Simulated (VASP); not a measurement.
# LaAgSb2: energy above the lowest point against volume scale, fitted and tested on a withheld row

System: LaAgSb2, 2 La, 2 Ag and 4 Sb in the cell, space group P4/nmm. From the study “LaAgSb2: structure and properties in VASP”.

Method: PBEsol; plane waves and PAW (La, Ag, Sb) (VASP 6.6.1). Settings shared by all rows: PAW datasets (La, Ag, Sb), PAW release PBE 64, 5×5×2 k-mesh, ENCUT 400 eV, ISMEAR 0, SIGMA 0.05 eV. Spin-orbit coupling is left out, and with elements this heavy it would split and shift bands near the Fermi level. The k-sampling is coarse for a metal, so the Fermi level, pressures and the shape of the cell carry errors. Modes at Γ alone can't show that the crystal is stable at other wave vectors. No search among competing phases was made, and a listed structure need not be the one stable at ambient conditions. All values are for a static lattice at zero temperature.

Results; the value marked ? is withheld:

| volume scale | energy above the lowest point (meV/atom) |
| --- | --- |
| 0.94 | ? |
| 0.96 | 11.16 |
| 0.98 | 2.87 |
| 1 | 0.00 |
| 1.02 | 2.01 |
| 1.04 | 8.32 |
| 1.06 | 18.49 |

**Question.** What energy above the lowest point should the row at volume scale = 0.94 hold? Fit a suitable law to the other rows.

**Law.** Energy against volume follows the Birch–Murnaghan form, which is a polynomial in the Eulerian strain: third order, a cubic in t = (V/1)^(−2/3) − 1. In symbols, E = c0 + c1 t + c2 t² + c3 t³, with energy above the lowest point in meV/atom.

**Fit.** Least squares on 6 rows gives c0 = 0.0091933, c1 = 25.2595, c2 = 13592.7 and c3 = 5226.58.

```csv
volume scale,t,computed,fit,computed − fit
0.96,0.027588,11.16,11.161,-0.001
0.98,0.01356,2.87,2.864,0.006
1,0,0.00,0.009,-0.009
1.02,-0.013115,2.01,2.004,0.006
1.04,-0.025808,8.32,8.321,-0.001
1.06,-0.038101,18.49,18.490,0.000
```

The slope vanishes at t = -9.30e-4, so the minimum lies at V = 1 × (1 + t)^(−3/2) = 1.001.

Shape and fractional positions are held, so this modulus can lie above that of a cell free to relax.

**Prediction.** At volume scale = 0.94, t = 0.042113, so the law predicts 25.570 meV/atom. The computed value is 25.46 meV/atom, 0.110 below the prediction. The row lies beyond the fitted rows, so this is an extrapolation. The miss is 21 times the rms residual of the fit, 0.005.

Measured cost of this study's runs, whether or not they are used above (VASP, SCF, PBEsol, LaAgSb2, 8 atoms, k-mesh 5×5×2, cutoff 400 eV): 6 runs, 11 to 14 s each, on 4 MPI ranks of Intel Xeon 6975P-C (Granite Rapids), shared host.

[Lines on the potential files, build, host, timing and source positions are cut from VASP's logs without a mark.]

[Logs are printed without paths, hosts, clocks, repeated set-up lines and the standing remarks that a program may print on its own settings, such as how far it seeks lower states.]

[Hosts, paths, dates, database ids (printed as entryN), source tags and the programs' standing remarks are cut or masked in the printed files.]

[A measured line is paired with the nearest computed mode of its activity, which favours agreement.]

[In band tables of VASP the shares of atoms and orbitals are scaled to a sum of 1 inside the atoms' spheres.]
